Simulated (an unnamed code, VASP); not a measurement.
# Cross-check of SiC (Moissanite 3C) between VASP and the unnamed code

One calculation is typed for both programs; each brings its own data sets. How far apart do they land? The cell is taken from a series of runs on this material, whose earlier steps may have relaxed, scaled, displaced or heated it; both programs get it as it stands.

Main program and level: unnamed code; plane waves, with VASP 6.6.1 beside it; PBE.

### 1. Set-up

The structure is tetragonal, space group I-4m2 (No. 119). Conventional cell: a = 3.131 Å, b = 3.131 Å, c = 4.205 Å, α = 90.00°, β = 90.00°, γ = 90.00°. C has 4 Si at 1.89 Å nearest. Si has 4 C at 1.89 Å nearest. Farther neighbours are not listed.

### 2. VASP: zone-centre phonons, PBE, pair 1

Second derivatives magnify differences that forces hide, and they need a tight electronic threshold.

Lines of VASP's logs that name or quote its potential files are left out.

The input, INCAR:

```
SYSTEM = SiC
PREC = Accurate
ENCUT = 600
EDIFF = 1E-08
NELM = 120
ISMEAR = 0
SIGMA = 0.01
LREAL = .FALSE.
ALGO = Normal
GGA = PE
NBANDS = 10
LORBIT = 11
LWAVE = .FALSE.
LCHARG = .FALSE.
ISIF = 2
IBRION = 8
LEPSILON = .TRUE.
LASPH = .TRUE.
GGA_COMPAT = .FALSE.
EFERMI = MIDGAP
KPAR = 2
```

The input, POSCAR:

```
SiC
1.0
    0.0000000000      2.2140032881      2.1022621204
    2.2140032881      0.0000000000      2.1022621204
    2.2140032881      2.2140032881      0.0000000000
C Si
1 1
Direct
    0.7500000000      0.7500000000      0.7500000000
    0.0000000000      0.0000000000      0.0000000000
```

The input, KPOINTS:

```
Automatic mesh
0
Gamma
12 12 12
0 0 0
```

The projector-augmented-wave data sets are C and Si (PBE family, release 64).

Started as:

```
> mpirun -np 2 vasp_std
```

Numbers of over 12 decimals in the logs are rounded to 6 here.

The log of the run:

```text
[banner, memory and clock lines left out]
running    2 mpi-ranks, on    1 nodes
 distrk:  each k-point on    1 cores,    2 groups
 distr:  one band on    1 cores,    1 groups

 POSCAR found type information on POSCAR C Si
 POSCAR found :  2 types and       2 ions
 LDA part: xc-table for (Slater+PW92), standard interpolation
 POSCAR, INCAR and KPOINTS ok, starting setup
 FFT: planning ... GRIDC
 FFT: planning ... GRID_SOFT
 FFT: planning ... GRID
 WAVECAR not read
 entering main loop
       N       E                     dE             d eps       ncg     rms          rms(c)
DAV:   1     0.631459550450E+01    0.63146E+01   -0.43886E+03  3324   0.764E+02
DAV:   2    -0.161746287611E+02   -0.22489E+02   -0.21539E+02  4252   0.119E+02
DAV:   3    -0.168894656621E+02   -0.71484E+00   -0.71337E+00  3874   0.189E+01
DAV:   4    -0.168924431258E+02   -0.29775E-02   -0.29773E-02  3738   0.151E+00
DAV:   5    -0.168924569384E+02   -0.13813E-04   -0.13812E-04  3788   0.977E-02    0.883E+00
DAV:   6    -0.150886639283E+02    0.18038E+01   -0.67465E+00  3404   0.126E+01    0.389E+00
DAV:   7    -0.150373664620E+02    0.51297E-01   -0.37647E-01  3876   0.380E+00    0.178E+00
DAV:   8    -0.150296191971E+02    0.77473E-02   -0.20579E-02  3368   0.104E+00    0.163E-01
DAV:   9    -0.150297505303E+02   -0.13133E-03   -0.14717E-03  4260   0.235E-01    0.112E-01
DAV:  10    -0.150298550028E+02   -0.10447E-03   -0.20452E-04  3612   0.962E-02    0.243E-02
DAV:  11    -0.150298572090E+02   -0.22062E-05   -0.36681E-05  3728   0.341E-02    0.580E-03
DAV:  12    -0.150298575943E+02   -0.38526E-06   -0.14414E-06  3474   0.823E-03    0.103E-03
DAV:  13    -0.150298576470E+02   -0.52724E-07   -0.74270E-08  3688   0.212E-03    0.105E-03
DAV:  14    -0.150298576349E+02    0.12058E-07   -0.55783E-09  2214   0.548E-04    0.351E-04
DAV:  15    -0.150298576361E+02   -0.11701E-08   -0.66296E-10  1680   0.197E-04
   1 F= -.15029858E+02 E0= -.15029858E+02  d E =0.000000E+00
 Linear response reoptimize wavefunctions to high precision
DAV:   1    -0.150298576368E+02   -0.70611E-09   -0.49677E-11  1880   0.568E-05
DAV:   2    -0.150298576368E+02   -0.62528E-11   -0.33926E-12  1662   0.171E-05
 Linear response G [H, r] |phi>, progress :
  Direction:   1
       N       E                     dE             d eps       ncg     rms
RMM:   1    -0.378437032378E+02   -0.37844E+02   -0.19741E+01  8419   0.434E+01
RMM:   2    -0.309150131180E+02    0.69287E+01   -0.25268E+00  5228   0.110E+01
RMM:   3    -0.308893191083E+02    0.25694E-01   -0.45157E-02  5386   0.106E+00
RMM:   4    -0.308872178958E+02    0.21012E-02   -0.28523E-03  5657   0.123E-01
RMM:   5    -0.308869911164E+02    0.22678E-03   -0.29536E-04  5594   0.161E-02
RMM:   6    -0.308869651983E+02    0.25918E-04   -0.30204E-05  5809   0.230E-03
RMM:   7    -0.308869624548E+02    0.27436E-05   -0.29159E-06  5415   0.411E-04
RMM:   8    -0.308869620811E+02    0.37374E-06    0.11691E-06  4683   0.140E-04
RMM:   9    -0.308869620759E+02    0.51922E-08    0.67240E-07  3974   0.109E-04
RMM:  10    -0.308869620817E+02   -0.58370E-08    0.32473E-06  3538   0.108E-04
RMM:  11    -0.308869620868E+02   -0.50763E-08    0.45311E-06  2856   0.109E-04
RMM:  12    -0.308869620775E+02    0.92507E-08    0.48185E-06  2160   0.108E-04
 Linear response G [H, r] |phi>, progress :
  Direction:   2
       N       E                     dE             d eps       ncg     rms
RMM:   1    -0.319995418897E+02   -0.32000E+02    0.12172E+01  8314   0.416E+01
RMM:   2    -0.273849345731E+02    0.46146E+01   -0.20486E+00  5172   0.995E+00
RMM:   3    -0.273646275966E+02    0.20307E-01   -0.40943E-02  5362   0.959E-01
RMM:   4    -0.273625554920E+02    0.20721E-02   -0.28178E-03  5630   0.111E-01
RMM:   5    -0.273623270180E+02    0.22847E-03   -0.29792E-04  5628   0.147E-02
RMM:   6    -0.273623008964E+02    0.26122E-04   -0.31408E-05  5796   0.211E-03
RMM:   7    -0.273622981362E+02    0.27602E-05   -0.36035E-06  5335   0.370E-04
RMM:   8    -0.273622978362E+02    0.30007E-06   -0.65153E-07  4695   0.117E-04
RMM:   9    -0.273622978314E+02    0.47493E-08    0.15107E-07  3977   0.880E-05
RMM:  10    -0.273622978333E+02   -0.18994E-08    0.64620E-07  3605   0.870E-05
RMM:  11    -0.273622978328E+02    0.51754E-09    0.27616E-06  2911   0.876E-05
RMM:  12    -0.273622978390E+02   -0.62226E-08   -0.30750E-07  2150   0.866E-05
 Linear response G [H, r] |phi>, progress :
  Direction:   3
       N       E                     dE             d eps       ncg     rms
RMM:   1    -0.348264787861E+02   -0.34826E+02    0.36362E+00  8207   0.431E+01
RMM:   2    -0.291412550788E+02    0.56852E+01   -0.20612E+00  5156   0.106E+01
RMM:   3    -0.291459294372E+02   -0.46744E-02   -0.21930E-02  5318   0.102E+00
RMM:   4    -0.291457400518E+02    0.18939E-03   -0.25685E-04  5690   0.118E-01
RMM:   5    -0.291457414576E+02   -0.14058E-05   -0.42864E-06  5578   0.154E-02
RMM:   6    -0.291457416186E+02   -0.16100E-06   -0.12101E-07  5841   0.220E-03
[...]
Linear response to external field (no local field effect), progress :
  Direction:   3
       N       E                     dE             d eps       ncg     rms          rms(c)
RMM:   1    -0.339001602666E+00   -0.33900E+00   -0.13385E+00  7414   0.250E+00
RMM:   2    -0.347612251823E+00   -0.86106E-02   -0.25457E-03  5191   0.358E-01
[...]
RMM:   1    -0.339001196136E+00   -0.33900E+00   -0.13385E+00 12806   0.250E+00
RMM:   2    -0.347612244023E+00   -0.86110E-02   -0.25455E-03  8938   0.358E-01    0.847E-01
RMM:   3    -0.341862465496E+00    0.57498E-02   -0.45240E-03  9007   0.415E-01    0.504E-01
RMM:   4    -0.356655711204E+00   -0.14793E-01   -0.55454E-03  8994   0.473E-01    0.902E-02
RMM:   5    -0.360566620436E+00   -0.39109E-02   -0.15041E-04  9034   0.920E-02    0.116E-02
RMM:   6    -0.360737401055E+00   -0.17078E-03   -0.19305E-06  9421   0.109E-02    0.558E-03
RMM:   7    -0.360867917117E+00   -0.13052E-03   -0.67277E-07  9115   0.678E-03    0.396E-04
RMM:   8    -0.360872249076E+00   -0.43320E-05   -0.63297E-09  9826   0.570E-04    0.166E-04
RMM:   9    -0.360872194789E+00    0.54287E-07   -0.15710E-09  9129   0.289E-04    0.387E-05
RMM:  10    -0.360872364677E+00   -0.16989E-06   -0.50820E-11  6089   0.350E-05    0.969E-06
 change of polarisation eV/A/(eV/A) component  3 :     0.203     0.068     0.669
 dielectric tensor                  component  3 :     1.786     0.601     6.876
 Linear response DOF=           4
 Linear response progress:
  Degree of freedom:   1/  4
       N       E                     dE             d eps       ncg     rms          rms(c)
RMM:   1    -0.126544180499E+00   -0.12654E+00    0.69054E-02 21385   0.207E+00
RMM:   2    -0.123930621739E+00    0.26136E-02   -0.23338E-03 14599   0.394E-01    0.201E-01
RMM:   3    -0.124086805414E+00   -0.15618E-03   -0.72380E-04 14322   0.170E-01    0.100E-01
RMM:   4    -0.125220606247E+00   -0.11338E-02   -0.57727E-04 14371   0.146E-01    0.197E-02
RMM:   5    -0.125206550100E+00    0.14056E-04   -0.84380E-06 15340   0.235E-02    0.188E-03
RMM:   6    -0.125215432269E+00   -0.88822E-05   -0.10324E-07 15865   0.249E-03    0.101E-03
RMM:   7    -0.125210367816E+00    0.50645E-05   -0.10679E-08 15613   0.856E-04    0.748E-05
RMM:   8    -0.125211288773E+00   -0.92096E-06   -0.51316E-10 16344   0.126E-04    0.340E-05
RMM:   9    -0.125211244047E+00    0.44726E-07    0.12486E-09 16093   0.559E-05    0.468E-06
RMM:  10    -0.125211219375E+00    0.24673E-07    0.43818E-09 16836   0.103E-05    0.285E-06
RMM:  11    -0.125211230582E+00   -0.11208E-07   -0.19322E-09 14167   0.933E-06    0.276E-07
RMM:  12    -0.125211229459E+00    0.11236E-08   -0.15577E-09 10186   0.486E-06    0.671E-08
 first order change of Fermi-energy   0.35953E-04
 force on displaced ion       1 direction 1 : -19.390  -0.000  -0.000
 Born effective charge ion    1 direction 1 :  -2.743   0.000   0.000
 Linear response progress:
  Degree of freedom:   2/  4
       N       E                     dE             d eps       ncg     rms          rms(c)
RMM:   1    -0.126804034123E+00   -0.12680E+00    0.57276E-02 12259   0.204E+00
RMM:   2    -0.124156345227E+00    0.26477E-02   -0.22861E-03  8540   0.388E-01    0.194E-01
RMM:   3    -0.124368922992E+00   -0.21258E-03   -0.66844E-04  8405   0.164E-01    0.966E-02
RMM:   4    -0.125492217393E+00   -0.11233E-02   -0.51057E-04  8358   0.139E-01    0.194E-02
RMM:   5    -0.125495239707E+00   -0.30223E-05   -0.76718E-06  8965   0.227E-02    0.168E-03
RMM:   6    -0.125501034211E+00   -0.57945E-05   -0.79517E-08  9265   0.225E-03    0.922E-04
RMM:   7    -0.125496480414E+00    0.45538E-05   -0.10750E-08  9125   0.858E-04    0.711E-05
RMM:   8    -0.125497260076E+00   -0.77966E-06   -0.59630E-10  9509   0.120E-04    0.307E-05
RMM:   9    -0.125497166477E+00    0.93599E-07    0.90734E-12  9458   0.543E-05    0.463E-06
RMM:  10    -0.125497165928E+00    0.54913E-09    0.82678E-10  9793   0.927E-06    0.270E-06
 first order change of Fermi-energy   0.84325E-03
 force on displaced ion       1 direction 3 :   0.000   0.000 -18.876
 Born effective charge ion    1 direction 3 :   0.000   0.000  -2.639
 Linear response progress:
  Degree of freedom:   3/  4
       N       E                     dE             d eps       ncg     rms          rms(c)
RMM:   1    -0.163761100297E-01   -0.16376E-01   -0.61931E-03 23155   0.875E-01
RMM:   2    -0.141652603443E-01    0.22108E-02   -0.63392E-04 14698   0.198E-01    0.128E-01
RMM:   3    -0.140785195369E-01    0.86741E-04   -0.50671E-05 15015   0.507E-02    0.736E-02
RMM:   4    -0.141426605415E-01   -0.64141E-04   -0.54202E-05 14906   0.545E-02    0.940E-03
RMM:   5    -0.141229098325E-01    0.19751E-04   -0.19809E-06 15378   0.115E-02    0.185E-03
RMM:   6    -0.141187146999E-01    0.41951E-05   -0.49371E-09 15620   0.146E-03    0.775E-04
RMM:   7    -0.141170414469E-01    0.16733E-05    0.17900E-09 15657   0.416E-04    0.110E-04
RMM:   8    -0.141170983999E-01   -0.56953E-07    0.10904E-09 15977   0.955E-05    0.175E-05
RMM:   9    -0.141171220588E-01   -0.23659E-07    0.68649E-09 16386   0.300E-05    0.986E-06
RMM:  10    -0.141170965570E-01    0.25502E-07    0.12518E-08 16207   0.903E-06    0.948E-07
RMM:  11    -0.141170967953E-01   -0.23836E-09    0.43617E-09 12278   0.356E-06    0.228E-07
 first order change of Fermi-energy   0.13100E-04
 force on displaced ion       2 direction 1 : -19.390  -0.000   0.000
 Born effective charge ion    2 direction 1 :   2.742   0.000   0.000
 Linear response progress:
  Degree of freedom:   4/  4
       N       E                     dE             d eps       ncg     rms          rms(c)
RMM:   1    -0.153623610561E-01   -0.15362E-01   -0.66434E-03 13262   0.831E-01
RMM:   2    -0.136062905798E-01    0.17561E-02   -0.54368E-04  8574   0.182E-01    0.121E-01
RMM:   3    -0.134952617123E-01    0.11103E-03   -0.38725E-05  8751   0.462E-02    0.702E-02
RMM:   4    -0.135147067159E-01   -0.19445E-04   -0.46061E-05  8705   0.528E-02    0.827E-03
RMM:   5    -0.134924077897E-01    0.22299E-04   -0.19671E-06  8930   0.107E-02    0.177E-03
RMM:   6    -0.134876248089E-01    0.47830E-05   -0.35828E-08  9071   0.147E-03    0.686E-04
RMM:   7    -0.134859644887E-01    0.16603E-05   -0.24685E-09  9121   0.394E-04    0.107E-04
RMM:   8    -0.134860062088E-01   -0.41720E-07   -0.68725E-10  9277   0.105E-04    0.149E-05
RMM:   9    -0.134860265613E-01   -0.20353E-07   -0.16149E-09  9523   0.292E-05    0.100E-05
RMM:  10    -0.134860009935E-01    0.25568E-07   -0.83290E-10  9475   0.828E-06    0.607E-07
RMM:  11    -0.134860006311E-01    0.36239E-09   -0.23900E-10  6936   0.306E-06    0.221E-07
 first order change of Fermi-energy   0.19666E-03
 force on displaced ion       2 direction 3 :   0.000   0.000 -18.875
 Born effective charge ion    2 direction 3 :   0.000   0.000   2.637
 Born effective charges drift removed
 Linear response finished
```

From OUTCAR (step 2):

```text
ion  position               nearest neighbor table
   1  0.750  0.750  0.750-   2 1.89   2 1.89   2 1.89   2 1.89
   2  0.000  0.000  0.000-   1 1.89   1 1.89   1 1.89   1 1.89

  LATTYP: Found a body centered tetragonal cell.
 ALAT       =     3.1310734772
 C/A-ratio  =     1.3428379345

 Subroutine GETGRP returns: Found  8 space group operations
 (whereof  8 operations were pure point group operations)

The static configuration has the point symmetry D_2d.

 Found    163 irreducible k-points:

   k-points           NKPTS =    163   k-points in BZ     NKDIM =    163   number of bands    NBANDS=     10

   dimension x,y,z NGX =    24 NGY =   24 NGZ =   28
   dimension x,y,z NGXF=    48 NGYF=   48 NGZF=   56

   ENCUT  =  600.0 eV  44.10 Ry    6.64 a.u.   6.10  6.10  6.25*2*pi/ulx,y,z

   NELECT =       8.0000    total number of electrons

 k-points in reciprocal lattice and weights: Automatic mesh
   0.00000000  0.00000000  0.00000000       0.001
   0.08333333 -0.00000000  0.00000000       0.005
   0.16666667 -0.00000000  0.00000000       0.005
   0.25000000 -0.00000000  0.00000000       0.005
   0.33333333 -0.00000000  0.00000000       0.005
   0.41666667 -0.00000000  0.00000000       0.005
   0.50000000 -0.00000000  0.00000000       0.002
   0.08333333  0.08333333  0.00000000       0.001
   0.16666667  0.08333333  0.00000000       0.005
[...]
-0.33333333  0.16666667  0.50000000       0.002
  -0.25000000  0.25000000  0.50000000       0.001

 average (electrostatic) potential at core
       1 -44.7277       2 -80.3276

  Total       -0.0276805     -0.0276805      1.5064185      0.0000000      0.0000000      0.0000000
  in kB       -2.1518421     -2.1518421    117.1069948      0.0000000      0.0000000      0.0000000
  external PRESSURE =      37.6011036 kB  Pullay stress =       0.0000000 kB

  energy-cutoff  :      600.00
  volume of cell :       20.61
      direct lattice vectors                 reciprocal lattice vectors
     0.000000000  2.214003288  2.102262120    -0.225835256  0.225835256  0.237839038
     2.214003288  0.000000000  2.102262120     0.225835256 -0.225835256  0.237839038
     2.214003288  2.214003288  0.000000000     0.225835256  0.225835256 -0.237839038

 POSITION                                       TOTAL-FORCE (eV/Angst)
 -----------------------------------------------------------------------------------
      3.32100      3.32100      3.15339        -0.000000     -0.000000      0.000000
      0.00000      0.00000      0.00000         0.000000      0.000000      0.000000
 -----------------------------------------------------------------------------------
    total drift:                               -0.000000     -0.000000     -0.000001

 MACROSCOPIC STATIC DIELECTRIC TENSOR (including local field effects in DFT)
 ------------------------------------------------------
           7.057679     0.000000     0.000000
          -0.000000     7.057679     0.000000
           0.000000    -0.000000     6.876478
 ------------------------------------------------------

 PIEZOELECTRIC TENSOR (including local field effects)  for field in x, y, z        (C/m^2)
          XX          YY          ZZ          XY          YZ          ZX
  --------------------------------------------------------------------------------
  x     0.00000     0.00000     0.00000     0.00000     0.97222     0.00000
  y     0.00000     0.00000     0.00000     0.00000     0.00000     0.97222
  z     0.00000     0.00000     0.00000     1.01564     0.00000     0.00000

 BORN EFFECTIVE CHARGES (including local field effects) (in |e|, cummulative output)
 ---------------------------------------------------------------------------------
 ion    1
    1    -2.74297     0.00000     0.00000
    2     0.00000    -2.74297     0.00000
    3     0.00000     0.00000    -2.63824
 ion    2
    1     2.74297     0.00000     0.00000
    2     0.00000     2.74297     0.00000
    3     0.00000     0.00000     2.63824

 Eigenvectors and eigenvalues of the dynamical matrix
 ----------------------------------------------------

   1 f  =   23.733630 THz   149.122793 2PiTHz  791.668671 cm-1    98.154361 meV
             X         Y         Z           dx          dy          dz
      3.321005  3.321005  3.153393    -0.836927    0.000000    0.000000
      0.000000  0.000000  0.000000     0.547315    0.000000    0.000000

   2 f  =   23.733630 THz   149.122793 2PiTHz  791.668671 cm-1    98.154361 meV
             X         Y         Z           dx          dy          dz
      3.321005  3.321005  3.153393     0.000000   -0.836927    0.000000
      0.000000  0.000000  0.000000     0.000000    0.547315   -0.000000

   3 f  =   23.416572 THz   147.130663 2PiTHz  781.092775 cm-1    96.843118 meV
             X         Y         Z           dx          dy          dz
      3.321005  3.321005  3.153393     0.000000   -0.000000   -0.836932
      0.000000  0.000000  0.000000     0.000000    0.000000    0.547308

   4 f/i=    0.000058 THz     0.000363 2PiTHz    0.001928 cm-1     0.000239 meV
             X         Y         Z           dx          dy          dz
      3.321005  3.321005  3.153393     0.000000    0.547315    0.000000
      0.000000  0.000000  0.000000     0.000000    0.836927    0.000000

   5 f/i=    0.000058 THz     0.000363 2PiTHz    0.001928 cm-1     0.000239 meV
             X         Y         Z           dx          dy          dz
      3.321005  3.321005  3.153393    -0.547315    0.000000    0.000000
      0.000000  0.000000  0.000000    -0.836927    0.000000    0.000000

   6 f/i=    0.000270 THz     0.001696 2PiTHz    0.009001 cm-1     0.001116 meV
             X         Y         Z           dx          dy          dz
      3.321005  3.321005  3.153393     0.000000   -0.000000    0.547308
      0.000000  0.000000  0.000000     0.000000   -0.000000    0.836932

 MACROSCOPIC STATIC DIELECTRIC TENSOR IONIC CONTRIBUTION
 ------------------------------------------------------
           3.406878     0.000000    -0.000000
           0.000000     3.406878     0.000000
          -0.000000     0.000000     3.237627
 ------------------------------------------------------

 ELASTIC MODULI CONTR FROM IONIC RELAXATION (kBar)
 Direction    XX          YY          ZZ          XY          YZ          ZX
 --------------------------------------------------------------------------------
 XX           0.0000      0.0000      0.0000      0.0000      0.0000      0.0000
 YY           0.0000      0.0000      0.0000      0.0000      0.0000      0.0000
 ZZ           0.0000      0.0000      0.0000      0.0000      0.0000      0.0000
 XY           0.0000      0.0000      0.0000   -277.2033      0.0000      0.0000
 YZ           0.0000      0.0000      0.0000      0.0000   -257.8672     -0.0000
 ZX           0.0000      0.0000      0.0000      0.0000     -0.0000   -253.2120
 --------------------------------------------------------------------------------

 PIEZOELECTRIC TENSOR IONIC CONTR  for field in x, y, z        (C/m^2)
          XX          YY          ZZ          XY          YZ          ZX
  --------------------------------------------------------------------------------
  x     0.00000     0.00000     0.00000     0.00000    -0.88196    -0.00000
  y     0.00000     0.00000     0.00000    -0.00000    -0.00000    -0.87396
  z     0.00000     0.00000     0.00000    -0.89143     0.00000     0.00000
```

(Continued in part 2 of 2.)

[Lines on the potential files, build, host, timing and source positions are cut from VASP's logs without a mark.]

[Logs are printed without paths, hosts, clocks, repeated set-up lines and the standing remarks that a program may print on its own settings, such as how far it seeks lower states.]

[Hosts, paths, dates, database ids (printed as entryN), source tags and the programs' standing remarks are cut or masked in the printed files.]

[VASP runs that did not converge can be left out without a line of their own.]
